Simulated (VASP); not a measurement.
# EuZn2P2: magnetic orders

Is EuZn2P2 a ferromagnet or an antiferromagnet at this level? The start is a computed cell from the Materials Project.

Method: PBE, DFT+U (Eu f 6 eV), spin-polarised, from parallel moments; plane waves and PAW (Eu, Zn, P), in VASP 6.6.1.

**1. Starting point**

Symmetry: P-3m1, No. 164, trigonal system. The conventional cell has a = 4.064 Å, b = 4.064 Å, c = 6.911 Å, α = 90.00°, β = 90.00°, γ = 120.00°. Eu has 6 P at 3.00 Å nearest. Nearest to Zn lie 4 P at 2.44 to 2.51 Å. Nearest to P lie 4 Zn at 2.44 to 2.51 Å and 3 Eu at 3.00 Å. Farther neighbours are not listed.

Structure file:

```xyz
5
Lattice="4.0642 0.0000 0.0000 -2.0321 3.5197 0.0000 0.0000 0.0000 6.9107" Properties=species:S:1:pos:R:3 pbc="T T T"
Eu    0.0000    0.0000    0.0000
Zn    2.0321    1.1732    2.5289
Zn    0.0000    2.3465    4.3818
P     2.0321    1.1732    5.0432
P     0.0000    2.3465    1.8675
```

**2. Magnetic order, 5 atoms**

Each run starts from other signs of the moments at the same geometry and cutoff; gentle mixing helps it keep them. Any wave vector in a name is a fraction of the reciprocal vectors of the first cell as typed.

Contents of INCAR:

```
SYSTEM = EuZn2P2
PREC = Accurate
ENCUT = 420
EDIFF = 1E-06
NELM = 150
ISMEAR = -1
SIGMA = 0.1
LREAL = .FALSE.
ALGO = Normal
GGA = PE
NBANDS = 33
ISPIN = 2
MAGMOM = 7 0 0 0 0
LDAU = .TRUE.
LDAUTYPE = 2
LDAUL = 3 -1 -1
LDAUU = 6 0 0
LDAUJ = 0 0 0
LDAUPRINT = 1
LASPH = .TRUE.
LMAXMIX = 6
AMIX = 0.2
BMIX = 1E-04
AMIX_MAG = 0.8
BMIX_MAG = 1E-04
LORBIT = 11
LWAVE = .FALSE.
LCHARG = .TRUE.
KPAR = 4
```

Contents of POSCAR:

```
EuZn2P2
1.0
    4.0641881185      0.0000000000      0.0000000000
   -2.0320940593      3.5196901564      0.0000000000
    0.0000000000      0.0000000000      6.9107270400
Eu Zn P
1 2 2
Direct
    0.0000000000      0.0000000000      0.0000000000
    0.6666666700      0.3333333300      0.3659414300
    0.3333333300      0.6666666700      0.6340585700
    0.6666666700      0.3333333300      0.7297661800
    0.3333333300      0.6666666700      0.2702338200
```

Contents of KPOINTS:

```
Automatic mesh
0
Gamma
12 12 8
0 0 0
```

The projector-augmented-wave data sets are Eu, Zn and P (PBE family, release 64).

Command:

```
mpirun -np 4 vasp_std
```

Output:

```text
[banner, memory and clock lines left out]
running    4 mpi-ranks, on    1 nodes
 distrk:  each k-point on    1 cores,    4 groups
 distr:  one band on    1 cores,    1 groups

 POSCAR found type information on POSCAR EuZnP
 POSCAR found :  3 types and       5 ions
 LDA part: xc-table for (Slater+PW92), standard interpolation
 POSCAR, INCAR and KPOINTS ok, starting setup
 FFT: planning ... GRIDC
 FFT: planning ... GRID_SOFT
 FFT: planning ... GRID
 WAVECAR not read
 entering main loop
       N       E                     dE             d eps       ncg     rms          rms(c)
DAV:   1     0.310276257785E+03    0.31028E+03   -0.19262E+04 22565   0.455E+03
DAV:   2     0.368005345193E+02   -0.27348E+03   -0.24424E+03 21015   0.420E+02
DAV:   3    -0.175067632447E+02   -0.54307E+02   -0.53055E+02 22515   0.165E+02
DAV:   4    -0.224506680776E+02   -0.49439E+01   -0.49227E+01 30431   0.448E+01
DAV:   5    -0.228152745619E+02   -0.36461E+00   -0.36420E+00 33820   0.116E+01    0.354E+01
DAV:   6    -0.272751555360E+02   -0.44599E+01   -0.48433E+00 30075   0.401E+01    0.200E+01
DAV:   7    -0.272663077917E+02    0.88477E-02   -0.30655E+00 28886   0.311E+01    0.139E+01
DAV:   8    -0.272648870506E+02    0.14207E-02   -0.76723E-01 28399   0.121E+01    0.946E+00
DAV:   9    -0.272719635674E+02   -0.70765E-02   -0.11129E-01 31583   0.296E+00    0.505E+00
DAV:  10    -0.272767287780E+02   -0.47652E-02   -0.26817E-02 26808   0.166E+00    0.259E+00
DAV:  11    -0.272718353547E+02    0.48934E-02   -0.25044E-02 29040   0.231E+00    0.836E-01
DAV:  12    -0.272714297576E+02    0.40560E-03   -0.45706E-03 25992   0.384E-01    0.705E-01
DAV:  13    -0.272715597242E+02   -0.12997E-03   -0.20802E-03 26376   0.298E-01    0.343E-01
DAV:  14    -0.272715665893E+02   -0.68651E-05   -0.54906E-04 24464   0.211E-01    0.155E-01
DAV:  15    -0.272715580735E+02    0.85158E-05   -0.17721E-04 31208   0.130E-01    0.948E-02
DAV:  16    -0.272715586876E+02   -0.61411E-06   -0.39048E-05 26832   0.537E-02    0.395E-02
DAV:  17    -0.272715590510E+02   -0.36331E-06   -0.19213E-05 25144   0.306E-02    0.218E-02
DAV:  18    -0.272715593531E+02   -0.30212E-06   -0.26798E-06 15093   0.144E-02
   1 F= -.27271559E+02 E0= -.27269524E+02  d E =-.407022E-02  mag=     6.9994
```

Elapsed: 6.1 min, on 4 MPI ranks of AMD EPYC 7R43, shared host; peak memory 2.4 GiB.

The logs omit lines about the potential files and the build; timing stands in the text.

OUTCAR, selected parts (step 2):

```text
ion  position               nearest neighbor table
   1  0.000  0.000  0.000-   4 3.00   5 3.00   4 3.00   5 3.00   4 3.00   5 3.00
   2  0.667  0.333  0.366-   5 2.44   5 2.44   5 2.44   4 2.51   3 2.99   3 2.99   3 2.99
   3  0.333  0.667  0.634-   4 2.44   4 2.44   4 2.44   5 2.51   2 2.99   2 2.99   2 2.99
   4  0.667  0.333  0.730-   3 2.44   3 2.44   3 2.44   2 2.51   1 3.00   1 3.00   1 3.00
   5  0.333  0.667  0.270-   2 2.44   2 2.44   2 2.44   3 2.51   1 3.00   1 3.00   1 3.00

  LATTYP: Found a hexagonal cell.
 ALAT       =     4.0641881185
 C/A-ratio  =     1.7003954636

 Subroutine GETGRP returns: Found 12 space group operations
 (whereof 12 operations were pure point group operations)

The static configuration has the point symmetry D_3d.

 Found    131 irreducible k-points:

   k-points           NKPTS =    131   k-points in BZ     NKDIM =    131   number of bands    NBANDS=     33

   dimension x,y,z NGX =    28 NGY =   28 NGZ =   48
   dimension x,y,z NGXF=    56 NGYF=   56 NGZF=   96

   ENCUT  =  420.0 eV  30.87 Ry    5.56 a.u.   6.79  6.79 11.55*2*pi/ulx,y,z

   NELECT =      51.0000    total number of electrons

 k-points in reciprocal lattice and weights: Automatic mesh
   0.00000000  0.00000000  0.00000000       0.001
   0.08333333  0.00000000  0.00000000       0.005
   0.16666667  0.00000000  0.00000000       0.005
   0.25000000  0.00000000  0.00000000       0.005
   0.33333333 -0.00000000  0.00000000       0.005
   0.41666667  0.00000000  0.00000000       0.005
   0.50000000  0.00000000  0.00000000       0.003
   0.08333333  0.08333333  0.00000000       0.005
   0.16666667  0.08333333  0.00000000       0.010
[...]
0.33333333  0.25000000  0.50000000       0.010
   0.33333333  0.33333333  0.50000000       0.002

atom =   1  type =  1  l = 3

 onsite density matrix

spin component  1

  0.9705  0.0000  0.0000 -0.0007  0.0000  0.0000  0.0000
  0.0000  0.9720  0.0000  0.0000  0.0042  0.0000  0.0000
  0.0000  0.0000  0.9698  0.0000 -0.0000  0.0042 -0.0000
 -0.0007  0.0000  0.0000  0.9756  0.0000  0.0000  0.0000
  0.0000  0.0042 -0.0000  0.0000  0.9698 -0.0000  0.0000
  0.0000  0.0000  0.0042  0.0000 -0.0000  0.9720 -0.0000
  0.0000  0.0000 -0.0000  0.0000  0.0000 -0.0000  0.9746

spin component  2

  0.0013  0.0000  0.0000  0.0011  0.0000  0.0000 -0.0000
  0.0000  0.0027 -0.0000  0.0000 -0.0004 -0.0000 -0.0000
  0.0000 -0.0000  0.0013  0.0000 -0.0000 -0.0004 -0.0000
  0.0011  0.0000  0.0000  0.0012  0.0000  0.0000 -0.0000
  0.0000 -0.0004 -0.0000  0.0000  0.0013  0.0000  0.0000
  0.0000 -0.0000 -0.0004  0.0000  0.0000  0.0027  0.0000
 -0.0000 -0.0000 -0.0000 -0.0000  0.0000  0.0000  0.0007

 occupancies and eigenvectors

  o =  0.0002  v =  0.0000  0.0000  0.0000  0.0000  0.0000  0.0000  0.0000  0.6852  0.0000 -0.0000 -0.7284 -0.0000  0.0000 -0.0000      0.0000  0.0000  0.0000  0.0000  0.0000  0.0000  0.0000  0.0000  0.0000  0.0000  0.0000  0.0000  0.0000  0.0000
  o =  0.0007  v =  0.0000  0.0000  0.0000  0.0000  0.0000  0.0000  0.0000  0.0000 -0.0000  0.0000  0.0000 -0.0000  0.0000  1.0000      0.0000  0.0000  0.0000  0.0000  0.0000  0.0000  0.0000  0.0000  0.0000  0.0000  0.0000  0.0000  0.0000  0.0000
  o =  0.0012  v =  0.0000  0.0000  0.0000  0.0000  0.0000  0.0000  0.0000 -0.0000  0.2252  0.5380 -0.0000  0.7980  0.1518 -0.0000      0.0000  0.0000  0.0000  0.0000  0.0000  0.0000  0.0000  0.0000  0.0000  0.0000  0.0000  0.0000  0.0000  0.0000
  o =  0.0012  v =  0.0000  0.0000  0.0000  0.0000  0.0000  0.0000  0.0000 -0.0000  0.1518 -0.7980 -0.0000  0.5380 -0.2252  0.0000      0.0000  0.0000  0.0000  0.0000  0.0000  0.0000  0.0000  0.0000  0.0000  0.0000  0.0000  0.0000  0.0000  0.0000
  o =  0.0023  v =  0.0000  0.0000  0.0000  0.0000  0.0000  0.0000  0.0000  0.7284 -0.0000  0.0000  0.6852  0.0000 -0.0000 -0.0000      0.0000  0.0000  0.0000  0.0000  0.0000  0.0000  0.0000  0.0000  0.0000  0.0000  0.0000  0.0000  0.0000  0.0000
  o =  0.0028  v =  0.0000  0.0000  0.0000  0.0000  0.0000  0.0000  0.0000 -0.0000 -0.7987  0.1515 -0.0000  0.2254 -0.5370 -0.0000      0.0000  0.0000  0.0000  0.0000  0.0000  0.0000  0.0000  0.0000  0.0000  0.0000  0.0000  0.0000  0.0000  0.0000
  o =  0.0028  v =  0.0000  0.0000  0.0000  0.0000  0.0000  0.0000  0.0000  0.0000  0.5370  0.2254  0.0000 -0.1515 -0.7987 -0.0000      0.0000  0.0000  0.0000  0.0000  0.0000  0.0000  0.0000  0.0000  0.0000  0.0000  0.0000  0.0000  0.0000  0.0000
  o =  0.9666  v = -0.0000 -0.5049  0.4438  0.0000  0.6570 -0.3411  0.0000  0.0000  0.0000  0.0000  0.0000  0.0000  0.0000  0.0000      0.0000  0.0000  0.0000  0.0000  0.0000  0.0000  0.0000  0.0000  0.0000  0.0000  0.0000  0.0000  0.0000  0.0000
  o =  0.9666  v =  0.0000  0.3411  0.6570 -0.0000 -0.4438 -0.5049  0.0000  0.0000  0.0000  0.0000  0.0000  0.0000  0.0000  0.0000      0.0000  0.0000  0.0000  0.0000  0.0000  0.0000  0.0000  0.0000  0.0000  0.0000  0.0000  0.0000  0.0000  0.0000
  o =  0.9704  v =  0.9916 -0.0000  0.0000  0.1290  0.0000 -0.0000 -0.0000  0.0000  0.0000  0.0000  0.0000  0.0000  0.0000  0.0000      0.0000  0.0000  0.0000  0.0000  0.0000  0.0000  0.0000  0.0000  0.0000  0.0000  0.0000  0.0000  0.0000  0.0000
  o =  0.9746  v = -0.0000  0.0000 -0.0000 -0.0000  0.0000 -0.0000 -1.0000  0.0000  0.0000  0.0000  0.0000  0.0000  0.0000  0.0000      0.0000  0.0000  0.0000  0.0000  0.0000  0.0000  0.0000  0.0000  0.0000  0.0000  0.0000  0.0000  0.0000  0.0000
  o =  0.9752  v =  0.0000  0.6570  0.3411 -0.0000  0.5049  0.4438 -0.0000  0.0000  0.0000  0.0000  0.0000  0.0000  0.0000  0.0000      0.0000  0.0000  0.0000  0.0000  0.0000  0.0000  0.0000  0.0000  0.0000  0.0000  0.0000  0.0000  0.0000  0.0000
  o =  0.9752  v = -0.0000 -0.4438  0.5049  0.0000 -0.3411  0.6570 -0.0000  0.0000  0.0000  0.0000  0.0000  0.0000  0.0000  0.0000      0.0000  0.0000  0.0000  0.0000  0.0000  0.0000  0.0000  0.0000  0.0000  0.0000  0.0000  0.0000  0.0000  0.0000
  o =  0.9757  v = -0.1290  0.0000  0.0000  0.9916  0.0000  0.0000  0.0000  0.0000  0.0000  0.0000  0.0000  0.0000  0.0000  0.0000      0.0000  0.0000  0.0000  0.0000  0.0000  0.0000  0.0000  0.0000  0.0000  0.0000  0.0000  0.0000  0.0000  0.0000

 average (electrostatic) potential at core
       1 -36.7090       2 -35.6221       3 -35.6221       4 -84.0779       5 -84.0779

 E-fermi :   4.3351

 spin component 1
 k-point     1 :       0.0000    0.0000    0.0000
  band No.  band energies     occupation
    ...
     25       3.1093      1.00000
     26       3.1790      0.99999
     27       4.2265      0.74775
     28       4.2979      0.59194
     29       4.2979      0.59194
     30       5.0256      0.00100
     31       5.3355      0.00005
     32       5.9183      0.00000
     33       6.4822      0.00000

 k-point     2 :       0.0833    0.0000    0.0000
  band No.  band energies     occupation
    ...
     25       3.1178      0.99999
     26       3.1831      0.99999
     27       3.7518      0.99708
     28       4.0857      0.92375
     29       4.0998      0.91316
     30       5.3906      0.00003
     31       5.4507      0.00001
     32       6.3023      0.00000
     33       6.8338      0.00000

 k-point     3 :       0.1667    0.0000    0.0000
  band No.  band energies     occupation
    ...
     25       3.1170      0.99999
     26       3.1964      0.99999
     27       3.3195      0.99996
     28       3.7303      0.99764
     29       3.7649      0.99667
     30       5.4324      0.00002
     31       5.9397      0.00000
     32       6.8463      0.00000
     33       7.2197      0.00000

 k-point     4 :       0.2500    0.0000    0.0000
  band No.  band energies     occupation
    ...
     25       3.1066      1.00000
     26       3.1898      0.99999
     27       3.1968      0.99999
     28       3.4438      0.99987
     29       3.4634      0.99984
     30       5.1152      0.00041
     31       6.3634      0.00000
     32       7.3134      0.00000
     33       7.5827      0.00000

 k-point     5 :       0.3333   -0.0000    0.0000
  band No.  band energies     occupation
    ...
     25       3.1011      1.00000
     26       3.1434      0.99999
     27       3.1656      0.99999
     28       3.2877      0.99997
     29       3.3225      0.99996
     30       4.7805      0.01150
     31       6.7337      0.00000
     32       7.4469      0.00000
     33       7.9032      0.00000

 k-point     6 :       0.4167    0.0000    0.0000
  band No.  band energies     occupation
    ...
     25       3.0928      1.00000
     26       3.1313      0.99999
     27       3.1339      0.99999
     28       3.2197      0.99999
     29       3.2933      0.99997
     30       4.5604      0.09511
     31       6.8538      0.00000
     32       7.2467      0.00000
     33       8.3801      0.00000

  Total        1.1688468      1.1688468      1.4647579     -0.0000000      0.0000000     -0.0000000
  in kB       18.9437606     18.9437606     23.7396577     -0.0000000      0.0000000     -0.0000000
  external PRESSURE =      20.5423930 kB  Pullay stress =       0.0000000 kB

  energy-cutoff  :      420.00
  volume of cell :       98.86
      direct lattice vectors                 reciprocal lattice vectors
     4.064188118  0.000000000  0.000000000     0.246051603  0.142057959  0.000000000
    -2.032094059  3.519690156  0.000000000     0.000000000  0.284115918  0.000000000
     0.000000000  0.000000000  6.910727040     0.000000000  0.000000000  0.144702575

 POSITION                                       TOTAL-FORCE (eV/Angst)
 -----------------------------------------------------------------------------------
      0.00000      0.00000      0.00000         0.000000      0.000000      0.000000
      2.03209      1.17323      2.52892         0.000000      0.000000      0.044450
     -0.00000      2.34646      4.38181         0.000000     -0.000000     -0.044450
      2.03209      1.17323      5.04321         0.000000      0.000000      0.056489
     -0.00000      2.34646      1.86751        -0.000000     -0.000000     -0.056489
 -----------------------------------------------------------------------------------
    total drift:                               -0.000000      0.000000      0.000000

  FREE ENERGIE OF THE ION-ELECTRON SYSTEM (eV)
  ---------------------------------------------------
  free  energy   TOTEN  =       -27.2715593531 eV

  energy  without entropy=      -27.2674891322  energy(sigma->0) =      -27.26952424

 total charge
# of ion       s       p       d       f       tot
--------------------------------------------------
    1        2.034   5.775   0.313   6.807  14.928
    2        0.545   0.486   9.759   0.000  10.789
    3        0.545   0.486   9.759   0.000  10.789
    4        1.019   1.522   0.000   0.000   2.540
    5        1.019   1.522   0.000   0.000   2.540
--------------------------------------------------
tot          5.161   9.789  19.830   6.807  41.588

 magnetization (x)
# of ion       s       p       d       f       tot
--------------------------------------------------
    1       -0.014  -0.114   0.059   6.786   6.717
    2       -0.002  -0.003  -0.001   0.000  -0.006
    3       -0.002  -0.003  -0.001   0.000  -0.006
    4       -0.005  -0.022   0.000   0.000  -0.027
    5       -0.005  -0.022   0.000   0.000  -0.027
--------------------------------------------------
tot         -0.028  -0.163   0.057   6.786   6.652

[... 6 further parts left out ...]
```

The cell holds one magnetic atom, so no antiferromagnetic order fits into it. The gap is read on the k-mesh alone, so it is an upper bound where the band edges lie off the mesh. The gap is under twice the smearing width, so the edge states are partly filled and the run can't tell a small gap from a semimetal.

Numbers from this step:

```yaml
electronic_cycles: 18
electrons: 51
free_energy_toten: -27.27 eV
energy_at_zero_smearing: -27.27 eV
fermi_energy: 4.335 eV
moment_of_the_cell_from_the_last_line_of_the_log: 6.999 μB
metallic: no
gap_on_the_k_mesh: 0.1850 eV
least_direct_gap_on_the_k_mesh: 0.5191 eV
```

Spin moment in the PAW sphere by atom:

```tsv
atom	spin moment in the PAW sphere (μB)
Eu1	6.72
Zn2	-0.01
Zn3	-0.01
P4	-0.03
P5	-0.03
```

Force by atom:

```tsv
atom	x (eV/Å)	y (eV/Å)	z (eV/Å)	size
Eu1	0.0000	0.0000	0.0000	0.0000
Zn2	0.0000	0.0000	0.0445	0.0445
Zn3	0.0000	0.0000	-0.0445	0.0445
P4	0.0000	0.0000	0.0565	0.0565
P5	0.0000	0.0000	-0.0565	0.0565
```

Spin density in the ac plane at fractional y = 0.333, with atoms of Zn and P within 0.2 Å of it.

Values in units of 1e-2 e/Å³, 23 rows by 14 columns, each cell a mean:
```
 1.9  3.1  3.9  3.5  2.2  1.4  0.8  0.5  0.3  0.3  0.3  0.4  0.7  1.2
 1.5  2.0  2.5  2.3  1.6  1.1  0.6  0.3  0.0 -0.1  0.0  0.2  0.5  0.9
 0.9  1.1  1.3  1.2  0.9  0.7  0.3 -0.1 -0.6 -0.8 -0.7 -0.3  0.2  0.5
 0.5  0.7  0.8  0.7  0.6  0.4  0.0 -0.5 -1.2 -1.5 -1.4 -0.8 -0.1  0.3
 0.3  0.4  0.4  0.4  0.3  0.1 -0.3 -0.8 -1.1 -1.0 -1.1 -0.9 -0.4  0.0
 0.1  0.2  0.2  0.2  0.1  0.0 -0.4 -0.6 -0.3  0.2 -0.2 -0.6 -0.5 -0.2
 0.0  0.0  0.1  0.1  0.0 -0.2 -0.4 -0.6 -0.2  0.3 -0.1 -0.5 -0.5 -0.2
-0.1  0.0  0.0  0.0 -0.1 -0.2 -0.4 -0.5 -0.4 -0.2 -0.3 -0.5 -0.4 -0.3
-0.1  0.0  0.0  0.0 -0.1 -0.1 -0.2 -0.3 -0.3 -0.2 -0.3 -0.3 -0.3 -0.2
-0.1  0.0  0.0  0.0 -0.1 -0.1 -0.1 -0.2 -0.2 -0.1 -0.1 -0.2 -0.1 -0.1
 0.0  0.0  0.0  0.0  0.0  0.0 -0.1 -0.1  0.0  0.0  0.0  0.0 -0.1  0.0
 0.0  0.0  0.0  0.0  0.0  0.0  0.0  0.0  0.0  0.0  0.0  0.0  0.0  0.0
-0.1  0.0  0.0  0.0 -0.1 -0.1  0.0  0.0 -0.1 -0.1 -0.1  0.0  0.0  0.0
-0.1 -0.1 -0.1 -0.1 -0.1 -0.1 -0.1  0.0 -0.1 -0.2 -0.1 -0.1 -0.1 -0.1
-0.1 -0.1 -0.1 -0.1 -0.1 -0.1 -0.1  0.0  0.0  0.0  0.0  0.0 -0.1 -0.1
-0.1  0.0  0.0  0.0 -0.1 -0.1 -0.1 -0.1 -0.1 -0.2 -0.1 -0.1 -0.1 -0.1
 0.0  0.1  0.2  0.1  0.0  0.0 -0.1 -0.1 -0.2 -0.3 -0.2 -0.1 -0.1  0.0
 0.2  0.3  0.4  0.3  0.2  0.1  0.1  0.0  0.0 -0.1  0.0  0.0  0.1  0.1
 0.4  0.6  0.7  0.6  0.4  0.3  0.2  0.2  0.2  0.1  0.1  0.2  0.2  0.3
 0.8  1.0  1.2  1.1  0.8  0.6  0.4  0.4  0.3  0.3  0.3  0.3  0.4  0.5
 1.2  1.7  2.1  1.9  1.3  0.9  0.6  0.5  0.4  0.4  0.4  0.4  0.6  0.8
 1.8  2.8  3.7  3.3  2.1  1.3  0.8  0.6  0.5  0.4  0.5  0.6  0.8  1.2
 2.1  3.6  4.7  4.1  2.5  1.5  0.9  0.6  0.5  0.4  0.5  0.6  0.8  1.3
```
Columns run along a (4.1 Å), rows up along c (6.9 Å). Atoms in or near the plane, at fractional coordinates: Zn at (0.67, 0.37), P at (0.67, 0.73).

Valence density in the ac plane at fractional y = 0.333, with atoms of Zn and P within 0.2 Å of it. It is the smooth field of the valence electrons, not physical close to the nuclei.

Values in e/Å³, 23 rows by 14 columns, each cell a mean:
```
 0  0  0  0  0  0  0  0  0  0  0  0  0  0
 0  0  0  0  0  0  0  0  0  0  0  0  0  0
 0  0  0  0  0  0  0  0  0  0  0  0  0  0
 0  0  0  0  0  0  0  0  1  1  1  1  0  0
 0  0  0  0  0  0  0  1  1  0  1  1  1  0
 0  0  0  0  0  0  1  1  0  0  0  1  1  0
 0  0  0  0  0  0  1  1  0  0  0  1  1  0
 0  0  0  0  0  0  0  1  1  1  1  1  0  0
 0  0  0  0  0  0  0  0  1  1  1  1  0  0
 0  0  0  0  0  0  0  0  0  0  0  0  0  0
 0  0  0  0  0  0  0  0  0  0  0  0  0  0
 0  0  0  0  0  0  0  0  1  1  1  0  0  0
 0  0  0  0  0  0  0  1  3  5  4  1  0  0
 0  0  0  0  0  0  0  2  9 14 11  4  1  0
 0  0  0  0  0  0  1  3 11 17 13  5  1  0
 0  0  0  0  0  0  0  1  6 10  7  3  0  0
 0  0  0  0  0  0  0  0  1  2  2  1  0  0
 0  0  0  0  0  0  0  0  0  0  0  0  0  0
 0  0  0  0  0  0  0  0  0  0  0  0  0  0
 0  0  0  0  0  0  0  0  0  0  0  0  0  0
 0  0  0  0  0  0  0  0  0  0  0  0  0  0
 0  0  0  0  0  0  0  0  0  0  0  0  0  0
 0  0  0  0  0  0  0  0  0  0  0  0  0  0
```
Columns run along a (4.1 Å), rows up along c (6.9 Å). Atoms in or near the plane, at fractional coordinates: Zn at (0.67, 0.37), P at (0.67, 0.73).

The largest moment at the end is 6.72 μB, and the moments of the cell sum to 7.00 μB.

(Continued in part 2 of 2.)

[Lines on the potential files, build, host, timing and source positions are cut from VASP's logs without a mark.]

[Logs are printed without paths, hosts, clocks, repeated set-up lines and the standing remarks that a program may print on its own settings, such as how far it seeks lower states.]

[Hosts, paths, dates, database ids (printed as entryN), source tags and the programs' standing remarks are cut or masked in the printed files.]

[Runs that stopped without an error message from VASP are left out.]

[In band tables of VASP the shares of atoms and orbitals are scaled to a sum of 1 inside the atoms' spheres.]
